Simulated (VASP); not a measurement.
# MnAs: structure and properties in VASP, part 11 of 12

Aim: relax MnAs with PBE + D3(BJ) + U, compute its properties on that cell and hold them against experiment. The start is a cell from a database of measured crystal structures.

VASP 6.6.1, plane waves and PAW; the level of theory is named at each step.

Still holding for the runs below: The magnetic order is the lowest of the few collinear ones that converged above; longer or canted patterns were not tried. Spin-orbit coupling is off here; it would split degenerate levels. A U on the itinerant d states of such a compound is hard to justify; it moves the bands at the Fermi level and favours large moments.

So far, moment of the cell, from the last line of the log (μB): step 2 (magnetic order: ferromagnetic) 7.70; step 8 (full relaxation (PBE + D3(BJ) + U)) 7.99; step 9 (second relaxation) 7.99; step 12 (total and projected DOS (PBE + D3(BJ) + U)) 7.98. The relaxed cell has a = 3.762, c = 5.972 Å (conventional setting).

The database entry behind the starting cell differs from later determinations by our own check (0.1 to 0.3 % short, probably kX units), so it need not match the best structure at ambient conditions.

## (13) Independent-particle dielectric function (PBE + D3(BJ) + U)

Level of this step: PBE with D3(BJ), DFT+U (Mn d 3 eV), spin-polarised from a ferromagnetic start; plane waves and PAW (Mn_pv, As) (VASP).

LOPTICS sums transitions from filled to empty bands. NBANDS is raised for it.

File INCAR:

```
SYSTEM = MnAs
PREC = Accurate
ENCUT = 400
EDIFF = 1E-06
NELM = 100
ISMEAR = 0
SIGMA = 0.05
LREAL = .FALSE.
ALGO = Normal
GGA = PE
IVDW = 12
NBANDS = 50
ISPIN = 2
MAGMOM = 4.131 4.131 -0.197 -0.197
LDAU = .TRUE.
LDAUTYPE = 2
LDAUL = 2 -1
LDAUU = 3 0
LDAUJ = 0 0
LDAUPRINT = 1
LASPH = .TRUE.
LMAXMIX = 4
LORBIT = 11
LWAVE = .FALSE.
LCHARG = .FALSE.
KPAR = 8
LOPTICS = .TRUE.
NEDOS = 1500
CSHIFT = 0.1
```

File POSCAR:

```
MnAs
1.0
    3.7616646200      0.0000000000      0.0000000000
   -1.8808323100      3.2576971214      0.0000000000
    0.0000000000      0.0000000000      5.9717972768
Mn As
2 2
Direct
    0.0000000000      0.0000000000      0.0000000000
    0.0000000000      0.0000000000      0.5000000000
    0.3333333333      0.6666666667      0.2500000000
    0.6666666667      0.3333333333      0.7500000000
```

File KPOINTS:

```
Automatic mesh
0
Gamma
9 9 5
0 0 0
```

The projector-augmented-wave data sets are Mn_pv and As (PBE family, release 64).

Command:

```sh
> mpirun -np 8 vasp_std
```

Output:

```text
[... set-up lines as in an earlier step ...]
 entering main loop
       N       E                     dE             d eps       ncg     rms          rms(c)
DAV:   1     0.321751847334E+03    0.32175E+03   -0.14371E+04  7488   0.623E+02
DAV:   2    -0.230637306246E+01   -0.32406E+03   -0.29984E+03  7336   0.220E+02
DAV:   3    -0.255243367600E+02   -0.23218E+02   -0.22599E+02  8254   0.665E+01
DAV:   4    -0.258266747878E+02   -0.30234E+00   -0.30189E+00  8196   0.763E+00
DAV:   5    -0.258292142912E+02   -0.25395E-02   -0.25393E-02  8252   0.695E-01    0.151E+01
DAV:   6    -0.256177768395E+02    0.21144E+00   -0.78256E+00  8078   0.291E+01    0.192E+01
DAV:   7    -0.248679485639E+02    0.74983E+00   -0.20860E+00  8118   0.127E+01    0.733E+00
DAV:   8    -0.249121707223E+02   -0.44222E-01   -0.14867E-01  8356   0.233E+00    0.406E+00
DAV:   9    -0.248965878206E+02    0.15583E-01   -0.49905E-02  7696   0.123E+00    0.119E+00
DAV:  10    -0.249109723825E+02   -0.14385E-01   -0.16825E-02  7542   0.906E-01    0.276E-01
DAV:  11    -0.249118583659E+02   -0.88598E-03   -0.13000E-03  8022   0.195E-01    0.142E-01
DAV:  12    -0.249119428993E+02   -0.84533E-04   -0.98454E-05  8346   0.659E-02    0.579E-02
DAV:  13    -0.249119796396E+02   -0.36740E-04   -0.52192E-05  7876   0.331E-02    0.259E-02
DAV:  14    -0.249119847189E+02   -0.50793E-05   -0.58434E-06  8144   0.124E-02    0.134E-02
DAV:  15    -0.249119836159E+02    0.11030E-05   -0.18298E-06  7304   0.785E-03    0.802E-03
DAV:  16    -0.249119845320E+02   -0.91611E-06   -0.99208E-07  5800   0.619E-03
   1 F= -.26284929E+02 E0= -.26284164E+02  d E =-.153087E-02  mag=     7.9388
 optical routines
 imaginary and real dielectric function
 recalculating local potential from charge density
 direction            1
 direction            2
 direction            3
```

Wall time 34 s (8 MPI ranks of AMD EPYC 7R43, shared host); peak memory 3.5 GiB.

From OUTCAR (step 13):

```text
   k-points           NKPTS =     36   k-points in BZ     NKDIM =     36   number of bands    NBANDS=     50

   NELECT =      36.0000    total number of electrons

atom =   1  type =  1  l = 2

 onsite density matrix

spin component  1

  0.9047 -0.0000 -0.0000  0.0210 -0.0000
 -0.0000  0.8866 -0.0000 -0.0000  0.0210
 -0.0000 -0.0000  0.9183 -0.0000 -0.0000
  0.0210 -0.0000 -0.0000  0.8866 -0.0000
 -0.0000  0.0210 -0.0000 -0.0000  0.9047

spin component  2

  0.0762  0.0000  0.0000 -0.0627  0.0000
  0.0000  0.1190  0.0000  0.0000 -0.0627
  0.0000  0.0000  0.0564  0.0000 -0.0000
 -0.0627  0.0000  0.0000  0.1190  0.0000
  0.0000 -0.0627 -0.0000  0.0000  0.0762

 occupancies and eigenvectors

  o =  0.0314  v =  0.0000  0.0000  0.0000  0.0000  0.0000  0.0000 -0.5817 -0.0000  0.0000 -0.8134      0.0000  0.0000  0.0000  0.0000  0.0000  0.0000  0.0000  0.0000  0.0000  0.0000
  o =  0.0314  v =  0.0000  0.0000  0.0000  0.0000  0.0000  0.8134  0.0000  0.0000  0.5817  0.0000      0.0000  0.0000  0.0000  0.0000  0.0000  0.0000  0.0000  0.0000  0.0000  0.0000
  o =  0.0564  v =  0.0000  0.0000  0.0000  0.0000  0.0000 -0.0000  0.0000 -1.0000 -0.0000  0.0000      0.0000  0.0000  0.0000  0.0000  0.0000  0.0000  0.0000  0.0000  0.0000  0.0000
  o =  0.1639  v =  0.0000  0.0000  0.0000  0.0000  0.0000  0.0000 -0.8134 -0.0000 -0.0000  0.5817      0.0000  0.0000  0.0000  0.0000  0.0000  0.0000  0.0000  0.0000  0.0000  0.0000
  o =  0.1639  v =  0.0000  0.0000  0.0000  0.0000  0.0000  0.5817  0.0000  0.0000 -0.8134 -0.0000      0.0000  0.0000  0.0000  0.0000  0.0000  0.0000  0.0000  0.0000  0.0000  0.0000
  o =  0.8728  v =  0.0000 -0.8359  0.0000  0.0000  0.5488  0.0000  0.0000  0.0000  0.0000  0.0000      0.0000  0.0000  0.0000  0.0000  0.0000  0.0000  0.0000  0.0000  0.0000  0.0000
  o =  0.8728  v =  0.5488  0.0000  0.0000 -0.8359  0.0000  0.0000  0.0000  0.0000  0.0000  0.0000      0.0000  0.0000  0.0000  0.0000  0.0000  0.0000  0.0000  0.0000  0.0000  0.0000
  o =  0.9183  v =  0.0000 -0.0000 -1.0000 -0.0000 -0.0000  0.0000  0.0000  0.0000  0.0000  0.0000      0.0000  0.0000  0.0000  0.0000  0.0000  0.0000  0.0000  0.0000  0.0000  0.0000
  o =  0.9185  v =  0.0000  0.5488 -0.0000  0.0000  0.8359  0.0000  0.0000  0.0000  0.0000  0.0000      0.0000  0.0000  0.0000  0.0000  0.0000  0.0000  0.0000  0.0000  0.0000  0.0000
  o =  0.9185  v = -0.8359  0.0000  0.0000 -0.5488  0.0000  0.0000  0.0000  0.0000  0.0000  0.0000      0.0000  0.0000  0.0000  0.0000  0.0000  0.0000  0.0000  0.0000  0.0000  0.0000

atom =   2  type =  1  l = 2

 onsite density matrix

spin component  1

  0.9047  0.0000 -0.0000 -0.0210 -0.0000
  0.0000  0.8866  0.0000 -0.0000 -0.0210
 -0.0000  0.0000  0.9183  0.0000 -0.0000
 -0.0210 -0.0000  0.0000  0.8866  0.0000
 -0.0000 -0.0210 -0.0000  0.0000  0.9047

spin component  2

  0.0762  0.0000  0.0000  0.0627  0.0000
  0.0000  0.1190 -0.0000  0.0000  0.0627
  0.0000 -0.0000  0.0564 -0.0000 -0.0000
  0.0627  0.0000 -0.0000  0.1190 -0.0000
  0.0000  0.0627 -0.0000 -0.0000  0.0762

 occupancies and eigenvectors

  o =  0.0314  v =  0.0000  0.0000  0.0000  0.0000  0.0000 -0.0000 -0.5817  0.0000  0.0000  0.8134      0.0000  0.0000  0.0000  0.0000  0.0000  0.0000  0.0000  0.0000  0.0000  0.0000
  o =  0.0314  v =  0.0000  0.0000  0.0000  0.0000  0.0000  0.8134 -0.0000  0.0000 -0.5817  0.0000      0.0000  0.0000  0.0000  0.0000  0.0000  0.0000  0.0000  0.0000  0.0000  0.0000
  o =  0.0564  v =  0.0000  0.0000  0.0000  0.0000  0.0000 -0.0000 -0.0000 -1.0000  0.0000  0.0000      0.0000  0.0000  0.0000  0.0000  0.0000  0.0000  0.0000  0.0000  0.0000  0.0000
  o =  0.1639  v =  0.0000  0.0000  0.0000  0.0000  0.0000  0.0000  0.8134 -0.0000  0.0000  0.5817      0.0000  0.0000  0.0000  0.0000  0.0000  0.0000  0.0000  0.0000  0.0000  0.0000
  o =  0.1639  v =  0.0000  0.0000  0.0000  0.0000  0.0000 -0.5817  0.0000 -0.0000 -0.8134  0.0000      0.0000  0.0000  0.0000  0.0000  0.0000  0.0000  0.0000  0.0000  0.0000  0.0000
  o =  0.8728  v =  0.0000  0.8359  0.0000 -0.0000  0.5488  0.0000  0.0000  0.0000  0.0000  0.0000      0.0000  0.0000  0.0000  0.0000  0.0000  0.0000  0.0000  0.0000  0.0000  0.0000
  o =  0.8728  v = -0.5488  0.0000 -0.0000 -0.8359 -0.0000  0.0000  0.0000  0.0000  0.0000  0.0000      0.0000  0.0000  0.0000  0.0000  0.0000  0.0000  0.0000  0.0000  0.0000  0.0000
  o =  0.9183  v =  0.0000  0.0000 -1.0000  0.0000 -0.0000  0.0000  0.0000  0.0000  0.0000  0.0000      0.0000  0.0000  0.0000  0.0000  0.0000  0.0000  0.0000  0.0000  0.0000  0.0000
  o =  0.9185  v =  0.0000  0.5488  0.0000  0.0000 -0.8359  0.0000  0.0000  0.0000  0.0000  0.0000      0.0000  0.0000  0.0000  0.0000  0.0000  0.0000  0.0000  0.0000  0.0000  0.0000
  o =  0.9185  v = -0.8359 -0.0000  0.0000  0.5488  0.0000  0.0000  0.0000  0.0000  0.0000  0.0000      0.0000  0.0000  0.0000  0.0000  0.0000  0.0000  0.0000  0.0000  0.0000  0.0000

 E-fermi :   6.3139

 spin component 1
 k-point     1 :       0.0000    0.0000    0.0000
  band No.  band energies     occupation
    ...
     15       1.8419      1.00000
     16       1.8419      1.00000
     17       2.4206      1.00000
     18       2.4206      1.00000
     19       3.5188      1.00000
     20       6.8484      0.00000
     21       6.8484      0.00000
     22       7.3891      0.00000
     23       8.2984      0.00000
     24       8.2984      0.00000
    ...

 k-point     2 :       0.1111    0.0000    0.0000
  band No.  band energies     occupation
    ...
     16       1.8826      1.00000
     17       2.3735      1.00000
     18       2.4167      1.00000
     19       3.5092      1.00000
     20       5.7369      1.00000
     21       6.4804      0.00000
     22       7.3569      0.00000
     23       7.5034      0.00000
     24       8.3479      0.00000
     25      10.7957      0.00000
    ...

 Edisp (eV)   -1.37294

  Total       0.09111     0.09111    -0.50345    -0.00000     0.00000     0.00000
  in kB       1.99471     1.99471   -11.02235    -0.00000     0.00000     0.00000
  external pressure =       -2.34 kB  Pullay stress =        0.00 kB

 POSITION                                       TOTAL-FORCE (eV/Angst)
 -----------------------------------------------------------------------------------
      0.00000      0.00000      0.00000         0.000000      0.000000     -0.000000
      0.00000      0.00000      2.98590        -0.000000      0.000000     -0.000000
     -0.00000      2.17180      1.49295        -0.000000      0.000000      0.000000
      1.88083      1.08590      4.47885         0.000000     -0.000000      0.000000
 -----------------------------------------------------------------------------------
    total drift:                               -0.000000      0.000000     -0.000000

  FREE ENERGIE OF THE ION-ELECTRON SYSTEM (eV)
  ---------------------------------------------------
  free  energy   TOTEN  =       -26.2849292084 eV

  energy  without entropy=      -26.2833983373  energy(sigma->0) =      -26.28416377

 plasma frequency squared (from intraband transitions) (eV^2)
  --------------------------------------------------------------------------------------
      10.238       0.000      -0.000
       0.000      10.238       0.000
       0.000       0.000      24.052

 magnetization (x)
# of ion       s       p       d       tot
------------------------------------------
    1        0.047   0.032   4.046   4.125
    2        0.047   0.032   4.046   4.125
    3        0.020  -0.235   0.009  -0.207
    4        0.020  -0.235   0.009  -0.207
--------------------------------------------------
tot          0.134  -0.406   8.109   7.837

[... 8 parts as in an earlier step ...]

[... 13 further parts left out ...]
```

These are independent-particle spectra without excitons or local fields, and fine structure depends on the mesh and on CSHIFT. The intraband (Drude) part is not in this spectrum.

Numbers from this step:

| Property | Result |
| --- | --- |
| SCF cycles | 16 |
| bands | 50 |
| energy at zero smearing | -26.28 eV |
| Fermi energy | 6.314 eV |
| pressure | -0.2344 GPa |
| moment of the cell, from the last line of the log | 7.939 μB |

The imaginary dielectric function has structure finer than the step of the table below, so its rows give means over 1 eV, whole bins alone (the curve runs from 0 to 25.0 eV). Peaks (eV: height): xx 0.8: 26.0, 1.6: 21.3; zz 0.8: 89.9.

Imaginary dielectric function against photon energy; means over each step:

```csv
photon energy (eV),xx,zz
1,19.4,41.2
2,14.0,12.4
3,9.36,12.3
4,7.76,8.39
5,8.58,7.63
6,7.71,6.41
7,4.58,3.94
8,3.56,3.81
9,3.23,2.54
10,2.55,2.68
11,1.80,1.96
12,1.44,1.52
13,1.14,1.14
14,0.755,0.872
15,0.588,0.658
16,0.465,0.515
17,0.397,0.402
18,0.348,0.371
19,0.318,0.291
20,0.293,0.259
21,0.271,0.262
22,0.234,0.241
23,0.212,0.182
24,0.203,0.206
```

Real dielectric function against photon energy:

```csv
photon energy (eV),xx,zz
0,35.3,56.6
1,16.0,-13.2
2,3.86,2.09
3,2.41,1.91
4,2.66,0.640
5,0.851,-0.863
6,-2.32,-2.78
7,-0.534,0.588
8,-1.74,-1.42
9,-0.921,-0.864
10,-1.70,-1.40
11,-1.29,-1.24
12,-1.01,-0.920
13,-0.809,-0.882
14,-0.577,-0.618
15,-0.348,-0.456
16,-0.190,-0.272
17,0.0297,-0.0893
18,0.104,0.0136
19,0.177,0.123
20,0.277,0.237
21,0.338,0.326
22,0.391,0.364
23,0.422,0.420
24,0.462,0.451
```

(Part 11 of 12 ends here.)

[Lines on the potential files, build, host, timing and source positions are cut from VASP's logs without a mark.]

[Logs are printed without paths, hosts, clocks, repeated set-up lines and the standing remarks that a program may print on its own settings, such as how far it seeks lower states.]

[Hosts, paths, dates, database ids (printed as entryN), source tags and the programs' standing remarks are cut or masked in the printed files.]

[A measured line is paired with the nearest computed mode of its activity, which favours agreement.]

[In band tables of VASP the shares of atoms and orbitals are scaled to a sum of 1 inside the atoms' spheres.]
